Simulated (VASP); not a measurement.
# CsK3 (I4/mmm) in VASP: single point with PBEsol

Aim: the single point of CsK3 with PBEsol.

Program: VASP 6.6.1. These are calculated values, not measurements. Logs are shortened: lines on timing, memory, paths and dates and some standing lists are left out, and cuts for length are marked.

### 1 The cell of the first run

It takes space group I4/mmm (No. 139, tetragonal). The conventional cell has a = 7.024 Å, b = 7.024 Å, c = 14.127 Å, α = 90.00°, β = 90.00°, γ = 90.00°.

### 2 Single point, PBEsol

INCAR

```
SYSTEM = CsK3
PREC = Accurate ; ENCUT = 520
EDIFF = 1E-7 ; ISMEAR = -1
SIGMA = 0.15 ; LREAL = .False.
LASPH = .True. ; NELM = 80
ALGO = Normal ; ISIF = 2
LWAVE = .False. ; LCHARG = .False.
GGA = PS ; NBANDS = 26
```

KPOINTS

```
Automatic mesh
0
Gamma
  5 5 5
  0 0 0
```

POSCAR

```
CsK3
1.0
   -3.5121650000      3.5121650000      7.0635860000
    3.5121650000     -3.5121650000      7.0635860000
    3.5121650000      3.5121650000     -7.0635860000
K Cs
3 1
Direct
    0.7500000000      0.2500000000      0.5000000000
    0.2500000000      0.7500000000      0.5000000000
    0.5000000000      0.5000000000      0.0000000000
    0.0000000000      0.0000000000      0.0000000000
```

Potentials or basis: VASP PAW PBE potentials, release 64 (K_sv, Cs_sv).

Run with:

```sh
> cat potpaw_PBE.64/K_sv/POTCAR potpaw_PBE.64/Cs_sv/POTCAR > POTCAR
> mpirun -np 1 vasp_std > vasp.out
```

OUTCAR:

```text
SYSTEM = CsK3
   PREC = Accurate
   ENCUT = 520
   EDIFF = 1E-7
   ISMEAR = -1
   LREAL = .False.
   LASPH = .True.
   NELM = 80
   ISIF = 2
   GGA = PS

 ion  position               nearest neighbor table
   1  0.750  0.250  0.500-
   2  0.250  0.750  0.500-
   3  0.500  0.500  0.000-
   4  0.000  0.000  0.000-

  LATTYP: Found a body centered tetragonal cell.
 ALAT       =     7.0243300000
 C/A-ratio  =     2.0111771514

  Lattice vectors:

 A1 = (  -3.5121650000,   3.5121650000,   7.0635860000)
 A2 = (   3.5121650000,  -3.5121650000,   7.0635860000)
 A3 = (   3.5121650000,   3.5121650000,  -7.0635860000)

Analysis of symmetry for initial positions (statically):
=====================================================================
 Subroutine PRICEL returns:
 Original cell was already a primitive cell.

 Routine SETGRP: Setting up the symmetry group for a
 body centered tetragonal supercell.

 Subroutine GETGRP returns: Found 16 space group operations
 (whereof 16 operations were pure point group operations)
 out of a pool of 16 trial point group operations.

The static configuration has the point symmetry D_4h.

Analysis of symmetry for dynamics (positions and initial velocities):
=====================================================================
 Subroutine PRICEL returns:
 Original cell was already a primitive cell.

 Routine SETGRP: Setting up the symmetry group for a
 body centered tetragonal supercell.

 Subroutine GETGRP returns: Found 16 space group operations
 (whereof 16 operations were pure point group operations)
 out of a pool of 16 trial point group operations.

The dynamic configuration has the point symmetry D_4h.

 Subroutine INISYM returns: Found 16 space group operations
 (whereof 16 operations are pure point group operations),
 and found     1 'primitive' translations

----------------------------------------------------------------------------------------

                                     Primitive cell

  volume of cell :     348.5259

  direct lattice vectors                    reciprocal lattice vectors
    -3.512165000  3.512165000  7.063586000     0.000000000  0.142362332  0.070785575
     3.512165000 -3.512165000  7.063586000     0.142362332  0.000000000  0.070785575
     3.512165000  3.512165000 -7.063586000     0.142362332  0.142362332  0.000000000

  length of vectors
     8.635094276  8.635094276  8.635094276     0.158989406  0.158989406  0.201330741

  position of ions in fractional coordinates (direct lattice)
     0.750000000  0.250000000  0.500000000
     0.250000000  0.750000000  0.500000000
     0.500000000  0.500000000  0.000000000
     0.000000000  0.000000000  0.000000000

  ion indices of the primitive-cell ions
   primitive index   ion index
                 1           1
                 2           2
                 3           3
                 4           4

----------------------------------------------------------------------------------------

 KPOINTS: Automatic mesh

Automatic generation of k-mesh.
 Grid dimensions read from file:
 generate k-points for:    5    5    5

 Generating k-lattice:

  Cartesian coordinates                     Fractional coordinates (reciprocal lattice)
     0.000000000  0.028472466  0.014157115     0.200000000 -0.000000000  0.000000000
     0.028472466  0.000000000  0.014157115    -0.000000000  0.200000000  0.000000000
     0.028472466  0.028472466  0.000000000     0.000000000  0.000000000  0.200000000

  Length of vectors
     0.031797881  0.031797881  0.040266148

  Shift w.r.t. Gamma in fractional coordinates (k-lattice)
     0.000000000  0.000000000  0.000000000

 Subroutine IBZKPT returns following result:
 ===========================================

 Found     18 irreducible k-points:

 Following reciprocal coordinates:
            Coordinates               Weight
  0.000000  0.000000  0.000000      1.000000
  0.200000  0.000000  0.000000      8.000000
  0.400000  0.000000 -0.000000      8.000000
  0.200000  0.200000  0.000000      8.000000
  0.400000  0.200000  0.000000     16.000000
 -0.400000  0.200000  0.000000     16.000000
[... 10 lines left out ...]
 -0.400000  0.400000  0.400000      4.000000
 -0.400000 -0.400000  0.400000      2.000000
   k-points           NKPTS =     18   k-points in BZ     NKDIM =     18   number of bands    NBANDS=     26
   number of dos      NEDOS =    301   number of ions     NIONS =      4
   total plane-waves  NPLWV = 262144
   dimension x,y,z NGX =    64 NGY =   64 NGZ =   64
   dimension x,y,z NGXF=   128 NGYF=  128 NGZF=  128
   ions per type =               3   1
   NGX,Y,Z   is equivalent  to a cutoff of  12.32, 12.32, 12.32 a.u.
   NGXF,Y,Z  is equivalent  to a cutoff of  24.64, 24.64, 24.64 a.u.
 SYSTEM =  CsK3
   PREC   = accura    normal or accurate (medium, high low for compatibility)
   ISTART =      0    job   : 0-new  1-cont  2-samecut
   ICHARG =      2    charge: 1-file 2-atom 10-const
   ISPIN  =      1    spin polarized calculation?
   LNONCOLLINEAR =      F non collinear calculations
   LSORBIT =      F    spin-orbit coupling
   LASPH  =      T    aspherical Exc in radial PAW
   ENCUT  =  520.0 eV  38.22 Ry    6.18 a.u.  16.06 16.06 16.06*2*pi/ulx,y,z
   NELM   =     80;   NELMIN=  2; NELMDL= -5     # of ELM steps
   EDIFF  = 0.1E-06   stopping-criterion for ELM
   LREAL  =      F    real-space projection
   EDIFFG = 0.1E-05   stopping-criterion for IOM
   NSW    =      0    number of steps for IOM
   IBRION =     -1    ionic relax: 0-MD 1-quasi-New 2-CG
   NFREE  =      0    steps in history (QN), initial steepest desc. (CG)
   ISIF   =      2    stress and relaxation
   ISYM   =      2    0-nonsym 1-usesym 2-fastsym
   POTIM  = 0.5000    time-step for ionic-motion
   TEBEG  =    0.0;   TEEND  =   0.0 temperature during run
   PSTRESS=    0.0 pullay stress
   NELECT =      36.0000    total number of electrons
   NUPDOWN=      -1.0000    fix difference up-down
   EMIN   =  10.00;   EMAX   =-10.00  energy-range for DOS
   EFERMI =   0.00;   METHOD = LEGACY
   ISMEAR =    -1;   SIGMA  =   0.15  broadening in eV -4-tet -1-fermi 0-gaus
   EFERMI_NEDOS =   21; number of points for ismear=-14 and -15
   IALGO  =     38    algorithm
   IMIX   =      4    mixing-type and parameters
     AMIX     =   0.40;   BMIX     =  1.00
     AMIX_MAG =   1.60;   BMIX_MAG =  1.00
  volume/ion in A,a.u.               =      87.13       587.99
  Fermi-wavevector in a.u.,A,eV,Ry     =   0.768123  1.451542  8.027609  0.590013
  Thomas-Fermi vector in A             =   1.868828
   LORBIT       =      0    0 simple, 1 ext, 2 COOP (PROOUT), +10 PAW based schemes
   GGA     = PS    functional components
   LHFCALC =     F    Hartree Fock is set to
   AEXX    =    0.0000 exact exchange contribution
   IVDW    =     0    specifies the selected vdW correction
   LEPSILON=     F    determine dielectric tensor
   LRPA    =     F    only Hartree local field effects (RPA)
 non-spin polarized calculation
  energy-cutoff  :      520.00
  volume of cell :      348.53
 maximum number of plane-waves:      9409
   NGX = 33   NGY = 33   NGZ = 33

 number of electron      36.0000000 magnetization

 Free energy of the ion-electron system (eV)
  ---------------------------------------------------
  ext. energy  EPLUGINS =         0.00000000
  ---------------------------------------------------
  free energy    TOTEN  =        -4.42496485 eV

  energy without entropy =       -4.16626618  energy(sigma->0) =       -4.29561552

 E-fermi :  -0.0934     XC(G=0):  -5.5349

 val. band max:       -0.0977861697   @ k =   0.2000   0.2000   0.2000
 cond. band min:      -0.0315178479   @ k =  -0.2000  -0.2000   0.2000
 fundamental gap:      0.0662683218
 Fermi energy:        -0.0934399664

 k-point     1 :       0.0000    0.0000    0.0000
  band No.  band energies     occupation
      1     -32.1741      2.00000
      2     -32.1730      2.00000
      3     -32.1495      2.00000
      4     -23.7770      2.00000
      5     -15.7222      2.00000
      6     -15.7179      2.00000
[... 18 lines left out ...]
     25       1.7526      0.00001
     26       1.7815      0.00001

 k-point     2 :       0.2000    0.0000    0.0000
  band No.  band energies     occupation
      1     -32.1740      2.00000
      2     -32.1731      2.00000
      3     -32.1495      2.00000
      4     -23.7770      2.00000
      5     -15.7213      2.00000
      6     -15.7170      2.00000
[... 18 lines left out ...]
     25       1.8233      0.00001
     26       1.9844      0.00000

 k-point     3 :       0.4000    0.0000   -0.0000
  band No.  band energies     occupation
      1     -32.1737      2.00000
      2     -32.1734      2.00000
      3     -32.1495      2.00000
      4     -23.7770      2.00000
      5     -15.7201      2.00000
      6     -15.7174      2.00000
[... 18 lines left out ...]
     25       1.9900      0.00000
     26       2.3584      0.00000

 k-point     4 :       0.2000    0.2000    0.0000
  band No.  band energies     occupation
      1     -32.1739      2.00000
      2     -32.1732      2.00000
      3     -32.1495      2.00000
      4     -23.7770      2.00000
      5     -15.7205      2.00000
      6     -15.7195      2.00000
[... 18 lines left out ...]
     25       2.0962      0.00000
     26       2.1687      0.00000
[... 322 lines left out ...]
      1     -32.1741      2.00000
      2     -32.1730      2.00000
      3     -32.1495      2.00000
      4     -23.7770      2.00000
      5     -15.7212      2.00000
      6     -15.7187      2.00000
[... 18 lines left out ...]
     25       1.7745      0.00001
     26       1.8693      0.00000

 k-point    17 :      -0.4000    0.4000    0.4000
  band No.  band energies     occupation
      1     -32.1740      2.00000
      2     -32.1731      2.00000
      3     -32.1495      2.00000
      4     -23.7770      2.00000
      5     -15.7200      2.00000
      6     -15.7184      2.00000
[... 18 lines left out ...]
     25       2.1290      0.00000
     26       2.4835      0.00000

 k-point    18 :      -0.4000   -0.4000    0.4000
  band No.  band energies     occupation
      1     -32.1741      2.00000
      2     -32.1730      2.00000
      3     -32.1495      2.00000
      4     -23.7770      2.00000
      5     -15.7199      2.00000
      6     -15.7199      2.00000
[... 18 lines left out ...]
     25       2.0832      0.00000
     26       2.5698      0.00000

------------------------ aborting loop because EDIFF is reached ----------------------------------------

  FORCE on cell =-STRESS in cart. coord.  units (eV):
  Direction    XX          YY          ZZ          XY          YZ          ZX
  --------------------------------------------------------------------------------------
  -------------------------------------------------------------------------------------
  Total       -0.4913005     -0.4913005     -0.5288584      0.0000000      0.0000000      0.0000000
  in kB       -2.2585137     -2.2585137     -2.4311679      0.0000000      0.0000000      0.0000000
  external PRESSURE =      -2.3160651 kB  Pullay stress =       0.0000000 kB

 VOLUME and BASIS-vectors are now :
 -----------------------------------------------------------------------------
  energy-cutoff  :      520.00
  volume of cell :      348.53
      direct lattice vectors                 reciprocal lattice vectors
    -3.512165000  3.512165000  7.063586000     0.000000000  0.142362332  0.070785575
     3.512165000 -3.512165000  7.063586000     0.142362332  0.000000000  0.070785575
     3.512165000  3.512165000 -7.063586000     0.142362332  0.142362332  0.000000000

 POSITION                                       TOTAL-FORCE (eV/Angst)
 -----------------------------------------------------------------------------------
     -0.00000      3.51217      3.53179        -0.000000      0.000000      0.000000
      3.51217     -0.00000      3.53179         0.000000     -0.000000     -0.000000
      0.00000      0.00000      7.06359        -0.000000      0.000000      0.000000
      0.00000      0.00000      0.00000        -0.000000      0.000000      0.000000
 -----------------------------------------------------------------------------------
    total drift:                               -0.000000     -0.000000     -0.000000

  FREE ENERGIE OF THE ION-ELECTRON SYSTEM (eV)
  ---------------------------------------------------
  free  energy   TOTEN  =        -4.4249648541 eV

  energy  without entropy=       -4.1662661821  energy(sigma->0) =       -4.29561552
```

Wall time 4.5 min (1 thread of Intel Xeon 6975P-C, shared host); peak memory 0.63 GiB.

What came out:

```yaml
Free_energy: -4.4250 eV
Pressure: -0.2 GPa
Band_gap_on_the_k_mesh: zero (band 18 reaches 0.58 eV, above the bottom of band 19 at -0.47 eV)
```

Levels at points of the mesh, in eV from the Fermi level:
```tsv
k point	band 16	band 17	band 18	band 19	band 20	band 21
(0.00, 0.00, 0.00)	-10.47	-1.93	0.67	0.94	1.23	1.28
```

Caveat: the PAW data sets were made with another functional, which shifts forces and pressure a little; spin-orbit coupling is left out, which moves the levels of the heavy elements.
